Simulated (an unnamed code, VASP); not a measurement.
# Cross-check of CoO between VASP and the unnamed code

Aim: how closely do two programs agree when they are given the same cell, functional and k mesh? The cell is taken from a series of runs on this material, whose earlier steps may have relaxed, scaled, displaced or heated it; both programs get it as it stands.

Method: plane waves, with VASP 6.6.1 beside it; PBEsol, DFT+U, in the unnamed code.

### Step 1. Starting point

The structure is cubic, space group Fm-3m (No. 225). The conventional cell has a = 4.263 Å, b = 4.263 Å, c = 4.263 Å, α = 90.00°, β = 90.00°, γ = 90.00°. Nearest to Co lie 6 O at 2.13 Å. Nearest to O lie 6 Co at 2.13 Å. Farther neighbours and most contacts between anions are not listed.

### Step 2. The unnamed code: single point, PBEsol, DFT+U, pair 1

The unnamed code runs on its default PAW (the set named soft_2) files.

With cell and atoms fixed, the geometry can't cause a difference; cores, projectors, grids and the points listed under the comparison can.

Input file input.yaml:

```yaml
crystal:
  lattice:
    - [0.0, 2.1315, 2.1315]
    - [0.0, 2.1315, -2.1315]
    - [-6.3945, -2.1315, 0.0]
  atoms:
    - { symbol: Co, position: [0.0, 0.0, 0.0], spin: 3.0 }
    - { symbol: Co, position: [0.333333333, 0.333333333, 0.666666667], spin: 3.0 }
    - { symbol: Co, position: [0.666666667, 0.666666667, 0.333333333], spin: 3.0 }
    - { symbol: O, position: [0.833333333, 0.833333333, 0.666666667] }
    - { symbol: O, position: [0.166666667, 0.166666667, 0.333333333] }
    - { symbol: O, position: [0.5, 0.5, 0.0] }
magnetization:
  spin_polarized: true
kpoints:
  mp_grid: { grid: [8, 8, 8] }
hamiltonian:
  xc: pbesol
  hubbard:
    sites:
      - { species: Co, l: d, u_eff: 3.85 }
      - { site: 0, l: d, u_eff: 3.85, starting_ns: [{ spin: up, occupation_matrix: co1_major }, { spin: down, occupation_matrix: co1_minor }] }
      - { site: 1, l: d, u_eff: 3.85, starting_ns: [{ spin: up, occupation_matrix: co1_major }, { spin: down, occupation_matrix: co1_minor }] }
      - { site: 2, l: d, u_eff: 3.85, starting_ns: [{ spin: up, occupation_matrix: co1_major }, { spin: down, occupation_matrix: co1_minor }] }
    projectors: ortho-atomic
    occupation_matrices:
      co1_major:
        matrix:
          - [0.997, 0.0, 0.0, 0.0, 0.0]
          - [0.0, 0.998, 0.0, 0.0, 0.0]
          - [0.0, 0.0, 0.998, 0.0, 0.0]
          - [0.0, 0.0, 0.0, 0.997, 0.0]
          - [0.0, 0.0, 0.0, 0.0, 0.998]
      co1_minor:
        matrix:
          - [0.172, -0.066, -0.066, 0.0, -0.131]
          - [-0.066, 0.656, -0.301, -0.114, 0.301]
          - [-0.066, -0.301, 0.656, 0.114, 0.301]
          - [0.0, -0.114, 0.114, 0.172, 0.0]
          - [-0.131, 0.301, 0.301, 0.0, 0.656]
scf:
  occupations: { method: fermi_dirac, width: 0.05 }
output:
  eigenvalues: true
```

Run with:

```sh
> dft run input.yaml --threads 4 --pin off --max-ram 8192MiB --backend cpu --events-out ev --progress --plain --runs-dir out
```

Numbers of over 12 decimals in the logs are rounded to 6 here.

The log of the run:

```text
Warning: crystal.symmetry: narrowed to the stabiliser of the occupation matrices — unitary ops 48 → 6; lowered by the specified shells (site 0, l: d), (site 1, l: d), (site 2, l: d); largest admitted image defect 4.4e-16, smallest excluded 7.3e-4 — at a rounding scale rather than a splitting's, so precision (not physics) most likely lowered the group: (i) a fixed point transcribed at too few decimals — re-emit the block at full precision (to 7 decimals or more, rounded to nearest) from a symmetrised source (a converged report's `n_mat` / `n_mat_spinor`) (of a frozen-density pass: in the run whose state it reads); [rest of the remark cut]
Engine: dft, aarch64-unknown-linux-gnu
Pseudopotentials: kind: paw
Pseudopotential: Co, paw, valence charge 17, recommended cutoff 420 eV (normal), Co.paw
Pseudopotential: O, paw, valence charge 6, recommended cutoff 420 eV (normal), O.paw
Functional definition: PBEsol
  exchange = pbesol_x
  correlation = pbesol_c
Crystal: 6 atoms, lattice volume = 58.104 Å³
Basis set: ecut = 420 eV, 1097 PW (Γ)
Bands: 47, of which v1, the nominal top of the filled ones, is band 35 counted from 1 (34 counted from 0)
Symmetry: 6 space group operations
k-points: 260 of 512
Non-local potential: Co, projectors of the file, l = 0: 3, l = 1: 2, l = 2: 3, l = 3: 1
Non-local potential: O, projectors of the file, l = 0: 2, l = 1: 2, l = 2: 1
PAW form: soft (Blöchl's): semilocal exchange-correlation on the pseudo side does not see the compensation charge
PAW frozen core: Co, regenerated for the run's functional, and the local potential with it (the file was generated under x = pbe(κ = 0.804, μ = 0.219515), c = pbe(β = 0.066725))
PAW frozen core: O, regenerated for the run's functional, and the local potential with it (the file was generated under x = pbe(κ = 0.804, μ = 0.219515), c = pbe(β = 0.066725))
PAW one-centre angular grid: Co, 590 points (default); XC on 64 Gauss nodes
PAW one-centre angular grid: O, 110 points (default); XC on 64 Gauss nodes
Initial density: superposition of atomic densities (chi_scale 0.1, normalization cell, long waves kept (reshape's long-wave potential 0.00 eV rms))
Starting moments: Σ|m| = 9 μB on 3 of 6 sites
Initial wavefunctions: pseudopotential atomic-orbital guess
Functional: x = pbesol(κ = 0.804, μ = 0.123457), c = pbesol(β = 0.046)
SCF iter   1: F=—  HF=-16956.234731 eV  |F-HF|=—  |Δ(HF+E_count)|=         —  Δρ=2.09e-1 (↑7.73e-2 ↓2.09e-1)  dr2=3.42e1  dr2_m=2.85e0  M=7.294 μB ∫|m|=7.297 μB  β_m=0.30  ethr=3.10e-3  ⟨swp⟩=5.2  Hψ=78964  notcnv=0  defer=28
preconditioner: auto → Kerker (q_TF=auto, 2.808 Å⁻¹)  [metal: Δε(μ)=0.004 eV  Ē_g=12.838 eV  σ=0.050 eV  W_gap=0.02  n_scr=20 (ndim 8)  ℏωp=32.7 eV  f_vac=0.000  D(μ)=7.42/eV (n_scr^D=104)]
spin=Collinear: Kerker preconditioning applied to the charge; magnetization (m = ρ↑ − ρ↓) channel mixes plain (no charge-response kernel on spin).
SCF iter   2: F=—  HF=-16952.919441 eV  |F-HF|=—  |Δ(HF+E_count)|=    3.32e0  Δρ=8.09e-2 (↑3.67e-2 ↓8.09e-2)  dr2=1.13e0  dr2_m=1.14e0  M=9.000 μB ∫|m|=9.006 μB  β_m=1.00  ethr=3.10e-3  ⟨swp⟩=3.0  Hψ=54675  notcnv=0  defer=1854
preconditioner: auto → Resta (q_TF=auto, 2.808 Å⁻¹)  ε∞=7.5  [insulator: Δε(μ)=0.914 eV  Ē_g=12.783 eV  σ=0.050 eV  W_gap=1.00  n_scr=20 (ndim 8)  ℏωp=32.7 eV  f_vac=0.000  D(μ)=0.00/eV (n_scr^D=0)  ε∞_Penn≈7.5]
spin=Collinear: Resta preconditioning applied to the charge; magnetization (m = ρ↑ − ρ↓) channel mixes plain (no charge-response kernel on spin).
SCF iter   3: F=—  HF=-16953.200826 eV  |F-HF|=—  |Δ(HF+E_count)|=   2.81e-1  Δρ=3.18e-2 (↑3.18e-2 ↓2.93e-2)  dr2=5.71e-1  dr2_m=8.27e-3  M=9.000 μB ∫|m|=9.019 μB  β_m=1.00  ethr=1.64e-3  ⟨swp⟩=2.5  Hψ=40600  notcnv=0  defer=2312
SCF iter   4: F=—  HF=-16953.537973 eV  |F-HF|=—  |Δ(HF+E_count)|=   3.37e-1  Δρ=8.20e-3 (↑6.32e-3 ↓8.20e-3)  dr2=4.20e-2  dr2_m=4.27e-3  M=9.000 μB ∫|m|=9.022 μB  β_m=0.30  ethr=8.27e-4  ⟨swp⟩=2.3  Hψ=38773  notcnv=0  defer=2312
Mixer restart at iter 4: flushing history
spin-set hold released at iteration 4 (site moments contracting): the magnetisation degrees of freedom join the quasi-Newton model from the next iteration; the mixer history was flushed
SCF iter   5: F=—  HF=-16953.716188 eV  |F-HF|=—  |Δ(HF+E_count)|=   1.78e-1  Δρ=6.38e-3 (↑4.20e-3 ↓6.38e-3)  dr2=1.78e-2  dr2_m=2.84e-3  M=9.000 μB ∫|m|=9.022 μB  β_m=0.63  ethr=6.09e-5  ⟨swp⟩=2.5  Hψ=41405  notcnv=0  defer=2288
SCF iter   6: F=—  HF=-16953.912904 eV  |F-HF|=—  |Δ(HF+E_count)|=   1.97e-1  Δρ=4.82e-3 (↑3.66e-3 ↓4.82e-3)  dr2=2.08e-2  dr2_m=3.31e-4  M=9.000 μB ∫|m|=9.020 μB  β_m=0.55  ethr=2.58e-5  ⟨swp⟩=2.0  Hψ=45840  notcnv=0  defer=2310
SCF iter   7: F=—  HF=-16953.907703 eV  |F-HF|=—  |Δ(HF+E_count)|=   5.20e-3  Δρ=7.11e-4 (↑6.14e-4 ↓7.11e-4)  dr2=5.18e-4  dr2_m=5.00e-5  M=9.000 μB ∫|m|=9.020 μB  β_m=0.65  ethr=2.58e-5  ⟨swp⟩=2.2  Hψ=43065  notcnv=0  defer=2312
SCF iter   8: F=—  HF=-16953.907832 eV  |F-HF|=—  |Δ(HF+E_count)|=   1.29e-4  Δρ=4.36e-4 (↑2.13e-4 ↓4.36e-4)  dr2=8.31e-5  dr2_m=1.35e-5  M=9.000 μB ∫|m|=9.020 μB  β_m=0.81  ethr=7.51e-7  ⟨swp⟩=2.1  Hψ=34173  notcnv=0  defer=2305
SCF iter   9: F=—  HF=-16953.907916 eV  |F-HF|=—  |Δ(HF+E_count)|=   8.42e-5  Δρ=2.36e-4 (↑8.17e-5 ↓2.36e-4)  dr2=2.61e-5  dr2_m=4.83e-6  M=9.000 μB ∫|m|=9.020 μB  β_m=0.91  ethr=1.20e-7  ⟨swp⟩=2.0  Hψ=36519  notcnv=0  defer=2305
SCF iter  10: F=—  HF=-16953.907929 eV  |F-HF|=—  |Δ(HF+E_count)|=   1.32e-5  Δρ=9.03e-5 (↑4.96e-5 ↓9.03e-5)  dr2=4.07e-6  dr2_m=5.44e-7  M=9.000 μB ∫|m|=9.020 μB  β_m=0.95  ethr=3.79e-8  ⟨swp⟩=2.0  Hψ=36172  notcnv=0  defer=2305
SCF iter  11: F=—  HF=-16953.907931 eV  |F-HF|=—  |Δ(HF+E_count)|=   1.79e-6  Δρ=4.21e-5 (↑2.76e-5 ↓4.21e-5)  dr2=1.20e-6  dr2_m=1.06e-7  M=9.000 μB ∫|m|=9.020 μB  β_m=0.98  ethr=5.90e-9  ⟨swp⟩=2.5  Hψ=36781  notcnv=0  defer=2305
SCF iter  12: F=-16953.907931 eV  HF=-16953.907931 eV  |F-HF|=1.19e-9  |Δ(HF+E_count)|=   3.70e-9  Δρ=6.92e-6 (↑5.42e-6 ↓6.92e-6)  dr2=4.30e-8  dr2_m=1.10e-9  M=9.000 μB ∫|m|=9.020 μB  ethr=1.45e-10  ⟨swp⟩=6.9  Hψ=92249  notcnv=0
SCF 1 converged in 12 iterations: F = -16953.907931 eV  dr2 = 4.30e-8
  greatest PAW one-centre occupation: 1.004 electrons in one spin orbital (limit 2), on the Co atom at site 2 (counted from 0), in its partial waves of l = 1
SCF converged after 12 iterations
Magnetization: 9.0000 μB (39.0000 up, 30.0000 down)
Absolute magnetization: 9.0155 μB (∫|ρ↑−ρ↓|, with the PAW one-centre terms)
Spin contamination: 0.0103 ħ² per cell (⟨S²⟩ above its minimum at these occupations)
Per-site moments (μB) at R_I (Å): [(2.602845, 0.87924375), (2.602845, 0.879244), (2.602845, 0.87924375), (0.226791, 0.879244), (0.226791, 0.87924375), (0.226791, 0.87924375)]
Free energy (F): -16953.907931 eV
Harris-Foulkes:  -16953.907931 eV  (|F-HF|=1.19e-9)
Internal energy: -16953.907931 eV  (E = F + TS)
E sigma→0 (E₀):  -16953.907931 eV
Entropy (-TS):   -0.000000 eV (-0.000 meV/atom)
Fermi energy:    13.973264 eV
--- Per-component energies (eV) ---
  E_band       = -964.268947
  E_kinetic    = 1848.891767
  E_local      = -10300.092793  (includes V_loc(G=0)·N_el)
  E_nonlocal   = 1548.723476
  E_hartree    = 4215.999550
  E_xc         = -678.785086
  E_vxc        = -876.767245  (∫ρ·V_xc dr)
  E_hubbard    = 1.872006  (on-site DFT+U / exact-exchange correction)
  E_vhub       = -38.417952  (the Hubbard potential's part of the band-sum identity)
  E_paw        = -4915.000304  (= ΣΔE_a)
  E_vpaw       = -1578.598859  (= ΣTr[D̂ρ^β])
  E_aug_tail   = 0.007527  (compensation charges beyond the density's cutoff)
  E_ewald      = -8676.195198
  E_core_change = 0.671121  (= ΣΔE_core)
  E_smearing   = -0.000000  (= −TS)
  E_closure    = 0.000000  (closes the sum)
  Σ components = -16953.907931   (vs F -16953.907931, Δ=0.00e0)
--- Specified on-site occupations, and those of the state reported ---
  electrons in the specified blocks: 21.9000 specified, 21.9023 found
  site 2 (l=d) ↑: largest change of an orbital's occupation 0.0014; electrons 4.9880 specified, 4.9895 found; spectral distance 0.0015
  site 0 (l=d) ↑: largest change of an orbital's occupation 0.0014; electrons 4.9880 specified, 4.9895 found; spectral distance 0.0015
  site 1 (l=d) ↑: largest change of an orbital's occupation 0.0014; electrons 4.9880 specified, 4.9895 found; spectral distance 0.0015
  site 1 (l=d) ↓: largest change of an orbital's occupation 0.0012; electrons 2.3120 specified, 2.3113 found; spectral distance 0.0009
  site 2 (l=d) ↓: largest change of an orbital's occupation 0.0012; electrons 2.3120 specified, 2.3113 found; spectral distance 0.0009
  site 0 (l=d) ↓: largest change of an orbital's occupation 0.0012; electrons 2.3120 specified, 2.3113 found; spectral distance 0.0009
--- Band table (eV; the first three rows and the last of 520) ---
  k-point 0 ↑: bands = [... 31 lower, 10.4080, 10.4909, 10.4909, 10.7954, 10.7954, 10.8841, 10.9417, 10.9418, ... 8 higher]
  k-point 1 ↑: bands = [... 31 lower, 10.2547, 10.5813, 10.6187, 10.6867, 10.8865, 10.9390, 10.9614, 10.9619, ... 8 higher]
  k-point 2 ↑: bands = [... 31 lower, 9.9967, 10.3355, 10.7546, 10.8303, 10.8855, 10.9461, 11.0115, 11.0710, ... 8 higher]
  k-point 259 ↓: bands = [... 31 lower, 15.4078, 15.4078, 15.5691, 15.7998, 15.7998, 15.9220, 16.2720, 16.2720, ... 8 higher]
Occupation matrices written to <dir>
```

Run time: 22 s. Hardware: 4 threads of Arm Neoverse V2, shared host; peak memory 1.3 GiB.

(Part 1 of 3 ends here.)

[Lines on the potential files, build, host, timing and source positions are cut from VASP's logs without a mark.]

[Logs are printed without paths, hosts, clocks, repeated set-up lines and the standing remarks that a program may print on its own settings, such as how far it seeks lower states.]

[Hosts, paths, dates, database ids (printed as entryN), source tags and the programs' standing remarks are cut or masked in the printed files.]

[VASP runs that did not converge can be left out without a line of their own.]
